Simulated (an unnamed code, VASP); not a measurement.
## VN (Uakitite): VASP beside the unnamed code

Aim: how closely do two programs agree when they are given the same cell, functional and k mesh? The cell comes out of the VASP series on this material, whose earlier steps may have relaxed, scaled or displaced it; both programs get it as it stands.

Program: the unnamed code. Level of theory: plane waves, with VASP 6.6.1 beside it; relaxation of cell and atoms at PBE with D3(BJ), DFT+U. Results are calculated unless marked as measured.

**1. Set-up**

It takes space group R-3m (No. 166, trigonal). Conventional cell: a = 3.020 Å, b = 3.020 Å, c = 7.319 Å, α = 90.00°, β = 90.00°, γ = 120.00°. V has 6 N at 2.13 Å nearest. Nearest to N lie 6 V at 2.13 Å. Farther neighbours and most contacts between anions are not listed.

Coordinates:

```xyz
4
Lattice="0.0000 2.1353 2.1353 2.1353 0.0000 2.1353 4.2405 4.2405 0.0301" Properties=species:S:1:pos:R:3 pbc="T T T"
V     0.0000    0.0000    0.0000
V     2.1202    2.1202    0.0151
N     2.1278    2.1278    2.1429
N     4.2480    4.2480    2.1579
```

**2. VASP: relaxation of cell and atoms, PBE with D3(BJ), DFT+U**

The relaxed volume is the usual yardstick between codes: its relative difference is about their pressure difference at one cell divided by the bulk modulus.

Lines of VASP's logs that name or quote its potential files are left out.

File INCAR:

```
SYSTEM = VN
PREC = Accurate
ENCUT = 520
EDIFF = 1E-06
NELM = 100
ISMEAR = 0
SIGMA = 0.05
LREAL = .FALSE.
ALGO = Normal
GGA = PE
IVDW = 12
NBANDS = 26
ISPIN = 2
MAGMOM = 1.76 -1.76 0 0
LDAU = .TRUE.
LDAUTYPE = 2
LDAUL = 2 -1
LDAUU = 4 0
LDAUJ = 0 0
LDAUPRINT = 1
LASPH = .TRUE.
LMAXMIX = 4
LORBIT = 11
LWAVE = .FALSE.
LCHARG = .FALSE.
KPAR = 4
IBRION = 2
NSW = 60
ISIF = 3
EDIFFG = -0.01
```

File POSCAR:

```
VN
1.0
    0.0000000000      2.1353229044      2.1353229044
    2.1353229044      0.0000000000      2.1353229044
    4.2404973432      4.2404973432      0.0301484657
V N
2 2
Direct
    0.0000000000      0.0000000000      0.0000000000
    0.0000000000      0.0000000000      0.5000000000
    0.5000000000      0.5000000000      0.2500000000
    0.5000000000      0.5000000000      0.7500000000
```

File KPOINTS:

```
Automatic mesh
0
Gamma
9 9 9
0 0 0
```

PAW data sets: V_sv and N (PBE family, release 64).

Launch:

```
$ mpirun -np 4 vasp_std
```

Numbers of over 12 decimals in the logs are rounded to 6 here.

What it wrote:

```text
[banner, memory and clock lines left out]
running    4 mpi-ranks, on    1 nodes
 distrk:  each k-point on    1 cores,    4 groups
 distr:  one band on    1 cores,    1 groups

 POSCAR found type information on POSCAR V N
 POSCAR found :  2 types and       4 ions
 LDA part: xc-table for (Slater+PW92), standard interpolation
 POSCAR, INCAR and KPOINTS ok, starting setup
 FFT: planning ... GRIDC
 FFT: planning ... GRID_SOFT
 FFT: planning ... GRID
 WAVECAR not read
 entering main loop
       N       E                     dE             d eps       ncg     rms          rms(c)
DAV:   1     0.434360142823E+03    0.43436E+03   -0.20003E+04  8904   0.157E+03
DAV:   2    -0.795673424449E+01   -0.44232E+03   -0.42700E+03  9058   0.493E+02
DAV:   3    -0.407299986266E+02   -0.32773E+02   -0.32040E+02 10300   0.131E+02
DAV:   4    -0.415911518284E+02   -0.86115E+00   -0.85581E+00 10610   0.200E+01
DAV:   5    -0.416002096657E+02   -0.90578E-02   -0.90524E-02 10268   0.220E+00    0.355E+01
DAV:   6    -0.324927833509E+02    0.91074E+01   -0.80307E+01 11072   0.723E+01    0.174E+01
DAV:   7    -0.314914855957E+02    0.10013E+01   -0.20261E+01 10174   0.398E+01    0.114E+01
DAV:   8    -0.315693052405E+02   -0.77820E-01   -0.22308E+00  9578   0.986E+00    0.496E+00
DAV:   9    -0.319527314012E+02   -0.38343E+00   -0.30235E+00 10128   0.648E+00    0.255E+00
DAV:  10    -0.320982840110E+02   -0.14555E+00   -0.20373E-01 10470   0.378E+00    0.144E+00
DAV:  11    -0.321683021708E+02   -0.70018E-01   -0.75991E-02  9314   0.171E+00    0.849E-01
DAV:  12    -0.321817032490E+02   -0.13401E-01   -0.27378E-02  9372   0.104E+00    0.346E-01
DAV:  13    -0.321855311136E+02   -0.38279E-02   -0.50738E-03 10100   0.511E-01    0.248E-01
DAV:  14    -0.321867631385E+02   -0.12320E-02   -0.44803E-03  9624   0.341E-01    0.120E-01
DAV:  15    -0.321870462779E+02   -0.28314E-03   -0.79709E-04  9630   0.247E-01    0.860E-02
DAV:  16    -0.321871020991E+02   -0.55821E-04   -0.27190E-04  8944   0.136E-01    0.262E-02
DAV:  17    -0.321871142026E+02   -0.12104E-04   -0.51916E-05  9156   0.532E-02    0.150E-02
DAV:  18    -0.321871155486E+02   -0.13460E-05   -0.98020E-06  7610   0.201E-02    0.659E-03
DAV:  19    -0.321871160126E+02   -0.46400E-06   -0.14672E-06  5388   0.107E-02
   1 F= -.33848842E+02 E0= -.33848842E+02  d E =-.338488E+02  mag=    -0.0000
 curvature:   0.00 expect dE= 0.000E+00 dE for cont linesearch  0.000E+00
 trial: gam= 0.00000 g(F)=  0.749E-59 g(S)=  0.203E-03 ort = 0.000E+00 (trialstep = 0.100E+01)
 search vector abs. value=  0.203E-03
 bond charge predicted
       N       E                     dE             d eps       ncg     rms          rms(c)
DAV:   1    -0.321946429012E+02   -0.75274E-02   -0.70011E-02  8914   0.300E+00    0.540E-01
DAV:   2    -0.321921575686E+02    0.24853E-02   -0.98239E-03  8938   0.120E+00    0.186E-01
DAV:   3    -0.321918031442E+02    0.35442E-03   -0.10601E-03  8936   0.274E-01    0.922E-02
DAV:   4    -0.321917564674E+02    0.46677E-04   -0.55389E-04  9960   0.184E-01    0.413E-02
DAV:   5    -0.321917504750E+02    0.59924E-05   -0.16353E-05  9498   0.320E-02    0.250E-02
DAV:   6    -0.321917475181E+02    0.29570E-05   -0.29156E-05  9300   0.404E-02    0.112E-02
DAV:   7    -0.321917455403E+02    0.19778E-05   -0.79079E-06  7658   0.170E-02    0.345E-03
DAV:   8    -0.321917456477E+02   -0.10747E-06   -0.29091E-07  4436   0.645E-03
   2 F= -.33848822E+02 E0= -.33848822E+02  d E =0.197632E-04  mag=    -0.0000
 trial-energy change:    0.000020  1 .order    0.000008   -0.000203    0.000220
 step:   0.4402(harm=  0.4807)  dis= 0.00000  next Energy=   -33.848886 (dE=-0.438E-04)
 bond charge predicted
       N       E                     dE             d eps       ncg     rms          rms(c)
DAV:   1    -0.321901139921E+02    0.16315E-02   -0.21973E-02  8916   0.168E+00    0.302E-01
DAV:   2    -0.321893264871E+02    0.78751E-03   -0.30289E-03  8944   0.670E-01    0.103E-01
DAV:   3    -0.321892210006E+02    0.10549E-03   -0.33004E-04  8912   0.151E-01    0.512E-02
DAV:   4    -0.321892085379E+02    0.12463E-04   -0.16761E-04  9980   0.103E-01    0.229E-02
DAV:   5    -0.321892075781E+02    0.95981E-06   -0.47326E-06  7796   0.175E-02
   3 F= -.33848885E+02 E0= -.33848885E+02  d E =-.430866E-04  mag=    -0.0000
 curvature:  -0.24 expect dE=-0.103E-04 dE for cont linesearch -0.101E-04
 trial: gam=-0.24532 g(F)=  0.150E-57 g(S)=  0.429E-04 ort = 0.928E-04 (trialstep = 0.888E+00)
 search vector abs. value=  0.964E-05
 reached required accuracy - stopping structural energy minimisation
```

Parts of OUTCAR (step 2):

```text
ion  position               nearest neighbor table
   1  0.000  0.000  0.000-   4 2.13   3 2.13   4 2.13   3 2.13   4 2.13   3 2.13
   2  0.000  0.000  0.500-   3 2.13   4 2.13   4 2.13   3 2.13   4 2.13   3 2.13
   3  0.500  0.500  0.250-   1 2.13   2 2.13   2 2.13   1 2.13   2 2.13   1 2.13
   4  0.500  0.500  0.750-   2 2.13   1 2.13   2 2.13   1 2.13   2 2.13   1 2.13

  LATTYP: Found a trigonal (rhomboedric) cell.
 ALAT       =     5.1812485515
 COS(alpha) =     0.8301528499

 Subroutine GETGRP returns: Found 12 space group operations
 (whereof 12 operations were pure point group operations)

The static configuration has the point symmetry D_3d.

 Found     85 irreducible k-points:

   k-points           NKPTS =     85   k-points in BZ     NKDIM =     85   number of bands    NBANDS=     26

   dimension x,y,z NGX =    24 NGY =   24 NGZ =   48
   dimension x,y,z NGXF=    48 NGYF=   48 NGZF=   96

   ENCUT  =  520.0 eV  38.22 Ry    6.18 a.u.   5.61  5.61 11.15*2*pi/ulx,y,z

   NELECT =      36.0000    total number of electrons

 k-points in reciprocal lattice and weights: Automatic mesh
   0.00000000  0.00000000  0.00000000       0.001
   0.11111111  0.00000000  0.00000000       0.008
   0.22222222  0.00000000 -0.00000000       0.008
   0.33333333  0.00000000  0.00000000       0.008
   0.44444444  0.00000000 -0.00000000       0.008
   0.11111111  0.11111111  0.00000000       0.008
   0.22222222  0.11111111  0.00000000       0.016
   0.33333333  0.11111111 -0.00000000       0.016
   0.44444444  0.11111111 -0.00000000       0.016
[...]
0.33333333  0.00000000  0.33333333       0.008
[...]
spin component  2

  0.6232  0.2452 -0.0512  0.2452  0.0000
  0.2452  0.6232 -0.0256 -0.2452  0.0443
 -0.0512 -0.0256  0.2557 -0.0256  0.0000
  0.2452 -0.2452 -0.0256  0.6232 -0.0443
  0.0000  0.0443  0.0000 -0.0443  0.2557

 occupancies and eigenvectors

  o =  0.0644  v =  0.0000  0.7064 -0.0000 -0.7064  0.0442  0.0000  0.0000  0.0000  0.0000  0.0000      0.0000  0.0000  0.0000  0.0000  0.0000  0.0000  0.0000  0.0000  0.0000  0.0000
  o =  0.0644  v = -0.8157 -0.4078  0.0442 -0.4079  0.0000  0.0000  0.0000  0.0000  0.0000  0.0000      0.0000  0.0000  0.0000  0.0000  0.0000  0.0000  0.0000  0.0000  0.0000  0.0000
  o =  0.0706  v =  0.5774 -0.5774 -0.0000 -0.5774 -0.0000  0.0000  0.0000  0.0000  0.0000  0.0000      0.0000  0.0000  0.0000  0.0000  0.0000  0.0000  0.0000  0.0000  0.0000  0.0000
  o =  0.1329  v =  0.0000  0.0000  0.0000  0.0000  0.0000 -0.5774  0.5774 -0.0000  0.5774  0.0000      0.0000  0.0000  0.0000  0.0000  0.0000  0.0000  0.0000  0.0000  0.0000  0.0000
  o =  0.1973  v = -0.0360 -0.0180 -0.9990 -0.0180  0.0000  0.0000  0.0000  0.0000  0.0000  0.0000      0.0000  0.0000  0.0000  0.0000  0.0000  0.0000  0.0000  0.0000  0.0000  0.0000
  o =  0.1973  v =  0.0000 -0.0312  0.0000  0.0312  0.9990  0.0000  0.0000  0.0000  0.0000  0.0000      0.0000  0.0000  0.0000  0.0000  0.0000  0.0000  0.0000  0.0000  0.0000  0.0000
  o =  0.2494  v =  0.0000  0.0000  0.0000  0.0000  0.0000 -0.0823 -0.0411 -0.9949 -0.0411  0.0000      0.0000  0.0000  0.0000  0.0000  0.0000  0.0000  0.0000  0.0000  0.0000  0.0000
  o =  0.2494  v =  0.0000  0.0000  0.0000  0.0000  0.0000  0.0000 -0.0713  0.0000  0.0713  0.9949      0.0000  0.0000  0.0000  0.0000  0.0000  0.0000  0.0000  0.0000  0.0000  0.0000
  o =  0.8748  v =  0.0000  0.0000  0.0000  0.0000  0.0000  0.0000  0.7035 -0.0000 -0.7035  0.1008      0.0000  0.0000  0.0000  0.0000  0.0000  0.0000  0.0000  0.0000  0.0000  0.0000
  o =  0.8748  v =  0.0000  0.0000  0.0000  0.0000  0.0000 -0.8123 -0.4062  0.1008 -0.4062  0.0000      0.0000  0.0000  0.0000  0.0000  0.0000  0.0000  0.0000  0.0000  0.0000  0.0000

 average (electrostatic) potential at core
       1 -70.9959       2 -70.9959       3 -58.4207       4 -58.4207

 E-fermi :   9.9791

 spin component 1
 k-point     1 :       0.0000    0.0000    0.0000
  band No.  band energies     occupation
    ...
     14       7.6872      1.00000
     15       7.6875      1.00000
     16       8.9426      1.00000
     17       8.9426      1.00000
     18       9.0237      1.00000
     19      10.4299      0.00000
     20      11.2834      0.00000
     21      11.2836      0.00000
     22      13.1875      0.00000
     23      13.2393      0.00000
    ...

 k-point     2 :       0.1111    0.0000    0.0000
  band No.  band energies     occupation
    ...
     14       7.0856      1.00000
     15       7.4120      1.00000
     16       8.2607      1.00000
     17       8.6888      1.00000
     18       8.7070      1.00000
     19      10.6860      0.00000
     20      12.0189      0.00000
     21      12.1218      0.00000
     22      12.8190      0.00000
     23      13.2601      0.00000
    ...

 k-point     3 :       0.2222    0.0000   -0.0000
  band No.  band energies     occupation
    ...
     14       6.2581      1.00000
     15       6.6402      1.00000
     16       7.1871      1.00000
     17       8.4748      1.00000
     18       8.7333      1.00000
     19      11.1039      0.00000
     20      12.2222      0.00000
     21      13.0534      0.00000
     22      13.3273      0.00000
     23      13.5866      0.00000
    ...

 k-point     4 :       0.3333    0.0000    0.0000
  band No.  band energies     occupation
    ...
     14       5.9624      1.00000
     15       6.3959      1.00000
     16       6.8955      1.00000
     17       8.1587      1.00000
     18       8.9752      1.00000
     19      11.3580      0.00000
     20      12.1253      0.00000
     21      12.9256      0.00000
     22      13.6347      0.00000
     23      14.0559      0.00000
    ...

 k-point     5 :       0.4444    0.0000   -0.0000
  band No.  band energies     occupation
    ...
     14       5.9339      1.00000
     15       6.8633      1.00000
     16       7.4202      1.00000
     17       7.7208      1.00000
     18       9.1437      1.00000
     19      11.3407      0.00000
     20      12.2150      0.00000
     21      12.3985      0.00000
     22      13.8267      0.00000
     23      14.0753      0.00000
    ...

 k-point     6 :       0.1111    0.1111    0.0000
  band No.  band energies     occupation
    ...
     14       7.1024      1.00000
     15       7.3138      1.00000
     16       7.6964      1.00000
     17       8.6596      1.00000
     18       9.1533      1.00000
     19      10.8536      0.00000
     20      11.3870      0.00000
     21      12.5121      0.00000
     22      12.9020      0.00000
     23      13.1621      0.00000
    ...

 Edisp (eV)   -1.65968

  Total       0.03445     0.03445     0.03445     0.00034    -0.00034    -0.00034
  in kB       1.43056     1.43056     1.43056     0.01418    -0.01418    -0.01418
  external pressure =        1.43 kB  Pullay stress =        0.00 kB

  energy-cutoff  :      520.00
  volume of cell :       38.58
      direct lattice vectors                 reciprocal lattice vectors
     0.000000000  2.136228893  2.136228893    -0.234899034  0.233215596  0.234899034
     2.136228893  0.000000000  2.136228893     0.233215596 -0.234899034  0.234899034
     4.242056476  4.242056476  0.030401312     0.118291236  0.118291236 -0.118291236

 POSITION                                       TOTAL-FORCE (eV/Angst)
 -----------------------------------------------------------------------------------
      0.00000      0.00000      0.00000         0.000000     -0.000000     -0.000000
      2.12103      2.12103      0.01520        -0.000000      0.000000      0.000000
      2.12863      2.12863      2.14383        -0.000000      0.000000     -0.000000
      4.24966      4.24966      2.15903        -0.000000      0.000000      0.000000
 -----------------------------------------------------------------------------------
    total drift:                               -0.000000     -0.000000     -0.000000

  FREE ENERGIE OF THE ION-ELECTRON SYSTEM (eV)
  ---------------------------------------------------
  free  energy   TOTEN  =       -33.8488852284 eV

  energy  without entropy=      -33.8488852284  energy(sigma->0) =      -33.84888523

 reached required accuracy - stopping structural energy minimisation

 total charge
# of ion       s       p       d       tot
------------------------------------------
    1        2.231   6.246   2.947  11.424
    2        2.231   6.246   2.947  11.424
    3        1.234   2.525   0.000   3.759
    4        1.234   2.525   0.000   3.759
--------------------------------------------------
tot          6.929  17.542   5.895  30.366

 magnetization (x)
# of ion       s       p       d       tot
------------------------------------------
    1        0.017   0.021   1.781   1.819
    2       -0.017  -0.021  -1.781  -1.819
    3        0.000   0.000   0.000   0.000
    4        0.000   0.000   0.000   0.000
--------------------------------------------------
tot          0.000   0.000  -0.000  -0.000

[... 1 further part left out ...]
```

CONTCAR:

```
VN
   1.00000000000000
     0.0000000000000086    2.1362288934616456    2.1362288934616283
     2.1362288934616456    0.0000000000000086    2.1362288934616283
     4.2420564755123644    4.2420564755123644    0.0304013115109851
  V               N
     2     2
Direct
     0.0000000000000000    0.0000000000000000    0.0000000000000000
     0.0000000000000000    0.0000000000000000    0.5000000000000000
     0.5000000000000000    0.5000000000000000    0.2500000000000000
     0.5000000000000000    0.5000000000000000    0.7500000000000000
```

The magnetic state follows from one typed start and may not be the lowest. The gap is read on the k-mesh alone, so it is an upper bound where the band edges lie off the mesh. The run keeps the 12 symmetry operations of its start, so it cannot find a distortion of lower symmetry.

(Part 1 of 2 ends here.)

[Lines on the potential files, build, host, timing and source positions are cut from VASP's logs without a mark.]

[Logs are printed without paths, hosts, clocks, repeated set-up lines and the standing remarks that a program may print on its own settings, such as how far it seeks lower states.]

[Hosts, paths, dates, database ids (printed as entryN), source tags and the programs' standing remarks are cut or masked in the printed files.]
